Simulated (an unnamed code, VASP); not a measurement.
**CdCu2GeSe4 in two plane-wave programs**

Aim: how closely do two programs agree when they are given the same cell, functional and k mesh?

Main program and level: unnamed code; plane waves, with VASP 6.6.1 beside it; band structure at LDA, band structure at r2SCAN and band structure at LDA, DFT+U.

## Step 1: The starting structure

Symmetry: I-42m, No. 121, tetragonal system. Conventional cell: a = 5.748 Å, b = 5.748 Å, c = 11.053 Å, α = 90.00°, β = 90.00°, γ = 90.00°. Cd has 4 Se at 2.65 Å nearest. Nearest to Se lie 1 Ge at 2.38 Å and 2 Cu at 2.41 Å and 1 Cd at 2.65 Å. Nearest to Ge lie 4 Se at 2.38 Å. Nearest to Cu lie 4 Se at 2.41 Å. Farther neighbours and most contacts between anions are not listed.

## Step 2: unnamed code: band structure, LDA

The unnamed code runs on its default PAW (the set named soft_2) files.

With cell and atoms fixed, the geometry can't cause a difference; cores, projectors, grids and the points listed under the comparison can.

Input file input.yaml:

```yaml
crystal:
  lattice:
    - [-2.8741, 2.8741, 5.52665]
    - [2.8741, -2.8741, 5.52665]
    - [2.8741, 2.8741, -5.52665]
  atoms:
    - { symbol: Cd, position: [0.0, 0.0, 0.0] }
    - { symbol: Se, position: [0.1368, 0.5958, 0.0] }
    - { symbol: Se, position: [0.8632, 0.8632, 0.459] }
    - { symbol: Se, position: [0.5958, 0.1368, 0.0] }
    - { symbol: Se, position: [0.4042, 0.4042, 0.541] }
    - { symbol: Ge, position: [0.5, 0.5, 0.0] }
    - { symbol: Cu, position: [0.75, 0.25, 0.5] }
    - { symbol: Cu, position: [0.25, 0.75, 0.5] }
hamiltonian:
  xc: lda
  pseudopotentials: { kind: paw }
kpoints:
  mp_grid: { grid: [6, 6, 6] }
  band_path:
    path:
      - [0.0, 0.0, 0.0]
      - [0.0, 0.0, 0.21429]
      - [0.0, 0.0, 0.42857]
      - [-0.01932, 0.01932, 0.5]
      - [-0.07727, 0.07727, 0.5]
      - [-0.13522, 0.13522, 0.5]
      - [-0.18733, 0.18733, 0.44789]
      - [-0.2655, 0.2655, 0.36972]
      - [-0.31761, 0.31761, 0.31761]
      - [-0.18149, 0.18149, 0.18149]
      - [-0.04537, 0.04537, 0.04537]
      - [0.07143, 0.07143, -0.07143]
      - [0.28571, 0.28571, -0.28571]
      - [0.5, 0.5, -0.5]
      - [0.44789, 0.55211, -0.44789]
      - [0.36972, 0.63028, -0.36972]
      - [0.31761, 0.68239, -0.31761]
      - [0.18149, 0.60422, -0.18149]
      - [0.04537, 0.52606, -0.04537]
      - [0.03571, 0.46429, 0.03571]
      - [0.14286, 0.35714, 0.14286]
      - [0.25, 0.25, 0.25]
      - [0.32143, 0.32143, 0.13994]
      - [0.42857, 0.42857, -0.02516]
      - [0.5, 0.5, -0.13522]
      - [0.5, 0.5, -0.29156]
      - [0.5, 0.5, -0.44789]
      - [0.03571, 0.03571, 0.46429]
      - [0.14286, 0.14286, 0.35714]
      - [0.25, 0.25, 0.25]
    npoints: 1
scf:
  occupations: { method: gaussian, width: 0.03 }
  n_extra_bands: 10
output:
  forces: true
  stress: true
  eigenvalues: true
```

The run is started by

```console
dft run input.yaml --threads 4 --pin off --max-ram 9216MiB --backend cpu --events-out ev --progress --plain --runs-dir out
```

Numbers of over 12 decimals in the logs are rounded to 6 here.

What it wrote:

```text
scf.n_extra_bands = 10 over 68 filled bands (N_el = 136.0): the run solves 78 bands
Engine: dft, aarch64-unknown-linux-gnu
Pseudopotentials: kind: paw
Pseudopotential: Cd, paw, valence charge 20, recommended cutoff 420 eV (normal), Cd.paw
Pseudopotential: Se, paw, valence charge 16, recommended cutoff 420 eV (normal), Se.paw
Pseudopotential: Ge, paw, valence charge 14, recommended cutoff 420 eV (normal), Ge.paw
Pseudopotential: Cu, paw, valence charge 19, recommended cutoff 420 eV (normal), Cu.paw
Functional definition: SPW92
  exchange = slater_x
  correlation = pw_c
Crystal: 8 atoms, lattice volume = 182.610 Å³
Basis set: ecut = 420 eV, 3635 PW (Γ)
Bands: 78, of which v1, the nominal top of the filled ones, is band 68 counted from 1 (67 counted from 0)
Symmetry: 8 space group operations
Space group: I-42m (ITA 121), of the structure as read, at distance tolerance 5.7e-5 Å
k-points: 30 of 216 (time reversal used)
Non-local potential: Cd, projectors of the file, l = 0: 3, l = 1: 2, l = 2: 2, l = 3: 1
Non-local potential: Se, projectors of the file, l = 0: 2, l = 1: 2, l = 2: 3, l = 3: 1
Non-local potential: Ge, projectors of the file, l = 0: 2, l = 1: 2, l = 2: 3, l = 3: 1
Non-local potential: Cu, projectors of the file, l = 0: 3, l = 1: 2, l = 2: 3, l = 3: 1
PAW form: soft (Blöchl's): semilocal exchange-correlation on the pseudo side does not see the compensation charge
PAW frozen core: Cd, regenerated for the run's functional, and the local potential with it (the file was generated under x = pbe(κ = 0.804, μ = 0.219515), c = pbe(β = 0.066725))
PAW frozen core: Se, regenerated for the run's functional, and the local potential with it (the file was generated under x = pbe(κ = 0.804, μ = 0.219515), c = pbe(β = 0.066725))
PAW frozen core: Ge, regenerated for the run's functional, and the local potential with it (the file was generated under x = pbe(κ = 0.804, μ = 0.219515), c = pbe(β = 0.066725))
PAW frozen core: Cu, regenerated for the run's functional, and the local potential with it (the file was generated under x = pbe(κ = 0.804, μ = 0.219515), c = pbe(β = 0.066725))
PAW one-centre angular grid: Cd, 590 points (default); XC on 64 Gauss nodes
PAW one-centre angular grid: Se, 590 points (default); XC on 64 Gauss nodes
PAW one-centre angular grid: Ge, 590 points (default); XC on 64 Gauss nodes
PAW one-centre angular grid: Cu, 590 points (default); XC on 64 Gauss nodes
Initial density: superposition of atomic densities (neutral atoms: chi_scale 0, normalization atom), corrected by the library's trained network
Initial wavefunctions: pseudopotential atomic-orbital guess
Functional: x = slater, c = lda
SCF iter   1: F=—  HF=-46980.431271 eV  |F-HF|=—  |Δ(HF+E_count)|=         —  Δρ=9.65e-3  dr2=8.51e-2  ethr=1.77e-3  ⟨swp⟩=6.0  Hψ=8224  notcnv=0
preconditioner: auto → Resta (q_TF=auto, 2.598 Å⁻¹)  ε∞=6.7  [insulator: Δε(μ)=0.340 eV  Ē_g=9.029 eV  σ=0.030 eV  W_gap=0.61  n_scr=60 (ndim 8)  ℏωp=21.6 eV  f_vac=0.143  D(μ)=0.47/eV (n_scr^D=0)  ε∞_Penn≈6.7]
SCF iter   2: F=—  HF=-46980.428445 eV  |F-HF|=—  |Δ(HF+E_count)|=   2.83e-3  Δρ=7.55e-3  dr2=7.80e-2  ethr=6.26e-5  ⟨swp⟩=2.1  Hψ=4939  notcnv=0  defer=134
SCF iter   3: F=—  HF=-46980.411848 eV  |F-HF|=—  |Δ(HF+E_count)|=   1.66e-2  Δρ=3.03e-3  dr2=8.56e-3  ethr=5.74e-5  ⟨swp⟩=2.0  Hψ=4322  notcnv=0  defer=134
SCF iter   4: F=—  HF=-46980.409955 eV  |F-HF|=—  |Δ(HF+E_count)|=   1.89e-3  Δρ=8.43e-4  dr2=8.94e-4  ethr=6.30e-6  ⟨swp⟩=2.0  Hψ=2622  notcnv=0  defer=134
SCF iter   5: F=—  HF=-46980.409822 eV  |F-HF|=—  |Δ(HF+E_count)|=   1.33e-4  Δρ=1.48e-4  dr2=5.00e-5  ethr=6.57e-7  ⟨swp⟩=2.1  Hψ=2984  notcnv=0  defer=134
SCF iter   6: F=—  HF=-46980.409806 eV  |F-HF|=—  |Δ(HF+E_count)|=   1.61e-5  Δρ=5.49e-5  dr2=7.85e-6  ethr=3.68e-8  ⟨swp⟩=2.0  Hψ=3109  notcnv=0  defer=134
SCF iter   7: F=—  HF=-46980.409807 eV  |F-HF|=—  |Δ(HF+E_count)|=   3.93e-7  Δρ=2.08e-5  dr2=1.08e-6  ethr=5.77e-9  ⟨swp⟩=2.0  Hψ=3277  notcnv=0  defer=134
SCF iter   8: F=-46980.409807 eV  HF=-46980.409807 eV  |F-HF|=6.38e-8  |Δ(HF+E_count)|=   1.13e-7  Δρ=8.81e-6  dr2=9.61e-8  ethr=7.35e-11  ⟨swp⟩=7.3  Hψ=10876  notcnv=0
SCF 1 converged in 8 iterations: F = -46980.409807 eV  dr2 = 9.61e-8
  greatest PAW one-centre occupation: 1.000 electrons in one spin orbital (limit 2), on the Cd atom at site 0 (counted from 0), in its partial waves of l = 0
NSCF: frozen V_eff on 30 k-points
SCF converged after 8 iterations
Free energy (F): -46980.409807 eV
Harris-Foulkes:  -46980.409807 eV  (|F-HF|=6.38e-8)
Internal energy: -46980.409598 eV  (E = F + TS)
E sigma→0 (E₀):  -46980.409702 eV
Entropy (-TS):   -0.000209 eV (-0.026 meV/atom)
Fermi energy:    8.700047 eV
--- Per-component energies (eV) ---
  E_band       = -3179.159292
  E_kinetic    = 1694.973865
  E_local      = -26949.017890  (includes V_loc(G=0)·N_el)
  E_nonlocal   = -1087.525710
  E_hartree    = 12503.518361
  E_xc         = -840.679712
  E_vxc        = -908.312172  (∫ρ·V_xc dr)
  E_paw        = -16398.437069  (= ΣΔE_a)
  E_vpaw       = -936.287382  (= ΣTr[D̂ρ^β])
  E_aug_tail   = -0.001680  (compensation charges beyond the density's cutoff)
  E_ewald      = -15915.683427
  E_core_change = 12.443664  (= ΣΔE_core)
  E_smearing   = -0.000209  (= −TS)
  E_closure    = 0.000000  (closes the sum)
  Σ components = -46980.409807   (vs F -46980.409807, Δ=0.00e0)
--- Forces (eV/Å), atoms counted from 1 ---
  atom   1  Cd     0.00000000     0.00000000     0.00000000
  atom   2  Se     0.22399469    -0.22399469    -0.39338689
  atom   3  Se     0.22399469     0.22399469     0.39338689
  atom   4  Se    -0.22399469     0.22399469    -0.39338689
  atom   5  Se    -0.22399469    -0.22399469     0.39338689
  atom   6  Ge     0.00000000     0.00000000     0.00000000
  atom   7  Cu     0.00000000    -0.00000000     0.00000000
  atom   8  Cu     0.00000000     0.00000000     0.00000000
  max |Σ_I F_I| component: 5.20e-17 eV/Å
--- Stress (GPa, compression-positive) ---
       -2.706320       0.000000       0.000000
        0.000000      -2.706320       0.000000
        0.000000       0.000000      -2.198161
  P = ⅓ Tr σ = -2.5369 GPa (-25.369 kbar)
--- Band table (eV; the first three rows and the last of 30) ---
  k-point 0: bands = [... 64 lower, 7.0087, 8.4739, 8.6834, 8.6942, 8.6942, 10.4133, 11.4919, 11.6351, ... 6 higher]
  k-point 1: bands = [... 64 lower, 7.3843, 7.6066, 8.2453, 8.6113, 9.5856, 10.9427, 11.2576, 12.0595, ... 6 higher]
  k-point 2: bands = [... 64 lower, 7.5313, 7.6203, 8.0573, 8.3696, 9.7375, 10.7642, 11.5588, 12.0168, ... 6 higher]
  k-point 29: bands = [... 64 lower, 7.2159, 7.4051, 7.9397, 7.9397, 10.1108, 10.7127, 10.7127, 10.9364, ... 6 higher]
```

Run time: 17 s. Hardware: 4 threads of Arm Neoverse V2, shared host; peak memory 0.8 GiB.

In the SCF lines HF is the Harris–Foulkes energy and dr2 the Hartree energy of the density residual, in eV; the loop may stop once dr2 is under the threshold and the program's other checks hold. Hψ counts applications of the Hamiltonian.

## Step 3: VASP: band structure, LDA

The same cell, functional (in two slightly different forms), mesh and smearing now go to VASP, with its own data sets and cutoff.

Lines of VASP's logs that name or quote its potential files are left out.

Input file INCAR:

```
SYSTEM = CdCu2GeSe4
PREC = Accurate
ENCUT = 360
EDIFF = 1E-06
NELM = 100
ISMEAR = 0
SIGMA = 0.03
LREAL = .FALSE.
ALGO = Normal
GGA = CA
NBANDS = 56
LORBIT = 11
LWAVE = .FALSE.
LCHARG = .FALSE.
KPAR = 4
```

Input file POSCAR:

```
CdCu2GeSe4
1.0
   -2.8741000000      2.8741000000      5.5266500000
    2.8741000000     -2.8741000000      5.5266500000
    2.8741000000      2.8741000000     -5.5266500000
Cd Se Ge Cu
1 4 1 2
Direct
    0.0000000000      0.0000000000      0.0000000000
    0.1368000000      0.5958000000      0.0000000000
    0.8632000000      0.8632000000      0.4590000000
    0.5958000000      0.1368000000      0.0000000000
    0.4042000000      0.4042000000      0.5410000000
    0.5000000000      0.5000000000      0.0000000000
    0.7500000000      0.2500000000      0.5000000000
    0.2500000000      0.7500000000      0.5000000000
```

Input file KPOINTS:

```
Automatic mesh
0
Gamma
6 6 6
0 0 0
```

Input file KPOINTS_OPT:

```
Line mode
8
Line-mode
Reciprocal
  0.00000000   0.00000000   0.00000000 GAMMA
  0.00000000   0.00000000   0.50000000 X

  0.00000000   0.00000000   0.50000000 X
 -0.13522277   0.13522277   0.50000000 Y

 -0.13522277   0.13522277   0.50000000 Y
 -0.31761139   0.31761139   0.31761139 S

 -0.31761139   0.31761139   0.31761139 S
  0.00000000   0.00000000   0.00000000 GAMMA

  0.00000000   0.00000000   0.00000000 GAMMA
  0.50000000   0.50000000  -0.50000000 Z

  0.50000000   0.50000000  -0.50000000 Z
  0.31761139   0.68238861  -0.31761139 S1

  0.31761139   0.68238861  -0.31761139 S1
  0.00000000   0.50000000   0.00000000 N

  0.00000000   0.50000000   0.00000000 N
  0.25000000   0.25000000   0.25000000 P

  0.25000000   0.25000000   0.25000000 P
  0.50000000   0.50000000  -0.13522277 Y1

  0.50000000   0.50000000  -0.13522277 Y1
  0.50000000   0.50000000  -0.50000000 Z

  0.00000000   0.00000000   0.50000000 X
  0.25000000   0.25000000   0.25000000 P
```

Potentials, in the order of the species: Cd, Se, Ge_d and Cu (LDA family, release 64).

The run is started by

```console
mpirun -np 4 vasp_std
```

What it wrote:

```text
[banner, memory and clock lines left out]
running    4 mpi-ranks, on    1 nodes
 distrk:  each k-point on    1 cores,    4 groups
 distr:  one band on    1 cores,    1 groups

 POSCAR found type information on POSCAR CdSeGeCu
 POSCAR found :  4 types and       8 ions
 LDA part: xc-table for (Slater(with rela. corr.)+CA(PZ))
 , standard interpolation
 POSCAR, INCAR and KPOINTS ok, starting setup
 FFT: planning ... GRIDC
 FFT: planning ... GRID_SOFT
 FFT: planning ... GRID
 WAVECAR not read
 entering main loop
       N       E                     dE             d eps       ncg     rms          rms(c)
DAV:   1     0.623079828053E+03    0.62308E+03   -0.24372E+04  4192   0.150E+03
DAV:   2     0.642923909474E+02   -0.55879E+03   -0.51874E+03  3400   0.483E+02
DAV:   3    -0.308825496510E+02   -0.95175E+02   -0.91461E+02  4000   0.144E+02
DAV:   4    -0.368726871355E+02   -0.59901E+01   -0.59489E+01  4192   0.403E+01
DAV:   5    -0.370626165133E+02   -0.18993E+00   -0.18985E+00  4208   0.756E+00    0.132E+01
DAV:   6    -0.369373262302E+02    0.12529E+00   -0.20953E+01  4648   0.679E+01    0.958E+00
DAV:   7    -0.351894672536E+02    0.17479E+01   -0.62489E+00  4616   0.541E+01    0.519E+00
DAV:   8    -0.352300543813E+02   -0.40587E-01   -0.12753E+00  5280   0.127E+01    0.268E+00
DAV:   9    -0.351716780774E+02    0.58376E-01   -0.58102E-01  4760   0.129E+01    0.787E-01
DAV:  10    -0.351597541804E+02    0.11924E-01   -0.52955E-02  4672   0.448E+00    0.116E-01
DAV:  11    -0.351603132483E+02   -0.55907E-03   -0.59797E-03  3976   0.300E-01    0.792E-02
DAV:  12    -0.351603174671E+02   -0.42187E-05   -0.15096E-04  4944   0.911E-02    0.387E-02
DAV:  13    -0.351603172976E+02    0.16948E-06   -0.20295E-05  4320   0.293E-02    0.215E-02
DAV:  14    -0.351603131154E+02    0.41822E-05   -0.15467E-05  4192   0.747E-02    0.655E-03
DAV:  15    -0.351603136157E+02   -0.50035E-06   -0.50633E-06  3576   0.120E-02
   1 F= -.35160314E+02 E0= -.35160209E+02  d E =-.209197E-03
 Start KPOINTS_OPT (optional k-point list driver)
k-point batch [1-30\88]
       N       E                     dE             ncg
DAV:   1     0.948937944775E+04   -0.23651E+05     4200
DAV:   2    -0.717541134516E+04   -0.16665E+05     3376
DAV:   3    -0.100078282486E+05   -0.28324E+04     4056
DAV:   4    -0.101817998712E+05   -0.17397E+03     4032
DAV:   5    -0.101870032310E+05   -0.52034E+01     4224
DAV:   6    -0.101872256978E+05   -0.22247E+00     4376
DAV:   7    -0.101872329536E+05   -0.72558E-02     4608
DAV:   8    -0.101872332032E+05   -0.24952E-03     4320
DAV:   9    -0.101872332169E+05   -0.13767E-04     3032
DAV:  10    -0.101872332173E+05   -0.33341E-06     2464
[...]
k-point batch [61-88\88]
       N       E                     dE             ncg
DAV:   1     0.113451116911E+05   -0.30981E+05     3904
DAV:   2    -0.417365350657E+04   -0.15519E+05     3152
DAV:   3    -0.687082468074E+04   -0.26972E+04     3744
DAV:   4    -0.703990834074E+04   -0.16908E+03     3800
DAV:   5    -0.704500588800E+04   -0.50975E+01     3864
DAV:   6    -0.704523847019E+04   -0.23258E+00     4136
DAV:   7    -0.704524656601E+04   -0.80958E-02     4144
DAV:   8    -0.704524690555E+04   -0.33953E-03     4240
DAV:   9    -0.704524691822E+04   -0.12675E-04     2880
DAV:  10    -0.704524691868E+04   -0.45675E-06     2304
```

Hardware: 4 MPI ranks of Intel Xeon 6975P-C (Granite Rapids), shared host.

Parts of OUTCAR (step 3):

```text
ion  position               nearest neighbor table
   1  0.000  0.000  0.000-   3 2.65   5 2.65   4 2.65   2 2.65
   2  0.137  0.596  0.000-   6 2.38   7 2.41   8 2.41   1 2.65
   3  0.863  0.863  0.459-   6 2.38   7 2.41   8 2.41   1 2.65
   4  0.596  0.137  0.000-   6 2.38   8 2.41   7 2.41   1 2.65
   5  0.404  0.404  0.541-   6 2.38   7 2.41   8 2.41   1 2.65
   6  0.500  0.500  0.000-   3 2.38   2 2.38   4 2.38   5 2.38
   7  0.750  0.250  0.500-   5 2.41   2 2.41   4 2.41   3 2.41
   8  0.250  0.750  0.500-   5 2.41   4 2.41   2 2.41   3 2.41

  LATTYP: Found a body centered tetragonal cell.
 ALAT       =     5.7482000000
 C/A-ratio  =     1.9229149995

 Subroutine GETGRP returns: Found  8 space group operations
 (whereof  8 operations were pure point group operations)

The static configuration has the point symmetry D_2d.

 Found     30 irreducible k-points:

   k-points           NKPTS =     30   k-points in BZ     NKDIM =     30   number of bands    NBANDS=     56

   dimension x,y,z NGX =    42 NGY =   42 NGZ =   42
   dimension x,y,z NGXF=    84 NGYF=   84 NGZF=   84

   ENCUT  =  360.0 eV  26.46 Ry    5.14 a.u.  10.61 10.61 10.61*2*pi/ulx,y,z

   NELECT =      72.0000    total number of electrons

 k-points in reciprocal lattice and weights: Automatic mesh
   0.00000000  0.00000000  0.00000000       0.005
   0.16666667  0.00000000 -0.00000000       0.037
   0.33333333  0.00000000 -0.00000000       0.037
   0.50000000  0.00000000 -0.00000000       0.019
   0.16666667  0.16666667 -0.00000000       0.037
   0.33333333  0.16666667 -0.00000000       0.074
   0.50000000  0.16666667 -0.00000000       0.074
  -0.33333333  0.16666667  0.00000000       0.074
  -0.16666667  0.16666667  0.00000000       0.019
[...]
-0.33333333 -0.33333333  0.33333333       0.009
   0.50000000  0.50000000  0.50000000       0.005

 average (electrostatic) potential at core
       1 -39.0739       2 -61.3343       3 -61.3343       4 -61.3343       5 -61.3343
       6 -77.5130       7 -67.8479       8 -67.8479

 E-fermi :   3.3742

 k-point     1 :       0.0000    0.0000    0.0000
  band No.  band energies     occupation
    ...
     33       1.6740      2.00000
     34       3.1894      2.00000
     35       3.3580      1.55435
     36       3.3682      1.22289
     37       3.3682      1.22288
     38       5.0898      0.00000
     39       6.1909      0.00000
     40       6.3380      0.00000
     41       6.8649      0.00000
     42       6.8649      0.00000
    ...

 k-point     2 :       0.1667    0.0000   -0.0000
  band No.  band energies     occupation
    ...
     32       1.6751      2.00000
     33       1.8720      2.00000
     34       2.4673      2.00000
     35       3.1301      2.00000
     36       3.2462      2.00000
     37       4.1718      0.00000
     38       5.4655      0.00000
     39       5.9297      0.00000
     40       6.6057      0.00000
     41       6.7921      0.00000
    ...

 k-point     3 :       0.3333    0.0000   -0.0000
  band No.  band energies     occupation
    ...
     32       1.9329      2.00000
     33       2.0543      2.00000
     34       2.2103      2.00000
     35       2.6113      2.00000
     36       2.9571      2.00000
     37       4.7758      0.00000
     38       5.7798      0.00000
     39       6.4004      0.00000
     40       6.5681      0.00000
     41       6.8721      0.00000
    ...

  Total       -2.9127965     -2.9127965     -2.3502957      0.0000000     -0.0000000      0.0000000
  in kB      -25.5561265    -25.5561265    -20.6208893      0.0000000     -0.0000000      0.0000000
  external PRESSURE =     -23.9110474 kB  Pullay stress =       0.0000000 kB

  energy-cutoff  :      360.00
  volume of cell :      182.61
      direct lattice vectors                 reciprocal lattice vectors
    -2.874100000  2.874100000  5.526650000     0.000000000  0.173967503  0.090470719
     2.874100000 -2.874100000  5.526650000     0.173967503  0.000000000  0.090470719
     2.874100000  2.874100000 -5.526650000     0.173967503  0.173967503  0.000000000

 POSITION                                       TOTAL-FORCE (eV/Angst)
 -----------------------------------------------------------------------------------
      0.00000      0.00000      0.00000         0.000000     -0.000000      0.000000
      1.31921     -1.31921      4.04882         0.210040     -0.210040     -0.399946
      1.31921      1.31921      7.00448         0.210040      0.210040      0.399946
     -1.31921      1.31921      4.04882        -0.210040      0.210040     -0.399946
      1.55489      1.55489      1.47783        -0.210040     -0.210040      0.399946
      0.00000      0.00000      5.52665         0.000000     -0.000000     -0.000000
      0.00000      2.87410      2.76333         0.000000     -0.000000      0.000000
      2.87410      0.00000      2.76333         0.000000     -0.000000      0.000000
 -----------------------------------------------------------------------------------
    total drift:                                0.000009      0.000009      0.000010

  FREE ENERGIE OF THE ION-ELECTRON SYSTEM (eV)
  ---------------------------------------------------
  free  energy   TOTEN  =       -35.1603136157 eV

  energy  without entropy=      -35.1601044184  energy(sigma->0) =      -35.16020902

 total charge
# of ion       s       p       d       tot
------------------------------------------
    1        0.470   0.307   9.526  10.303
    2        1.457   2.355   0.050   3.861
    3        1.457   2.355   0.050   3.861
    4        1.457   2.355   0.050   3.861
    5        1.457   2.355   0.050   3.861
    6        1.140   1.127  10.097  12.365
    7        0.381   0.345   9.266   9.992
    8        0.381   0.345   9.266   9.992
--------------------------------------------------
tot          8.200  11.543  38.353  58.096

[... 3 further parts left out ...]
```

This run has no spin polarisation, so a moment on Cu, if there is one, isn't seen.

(Part 1 of 3 ends here.)

[Lines on the potential files, build, host, timing and source positions are cut from VASP's logs without a mark.]

[Logs are printed without paths, hosts, clocks, repeated set-up lines and the standing remarks that a program may print on its own settings, such as how far it seeks lower states.]

[Hosts, paths, dates, database ids (printed as entryN), source tags and the programs' standing remarks are cut or masked in the printed files.]
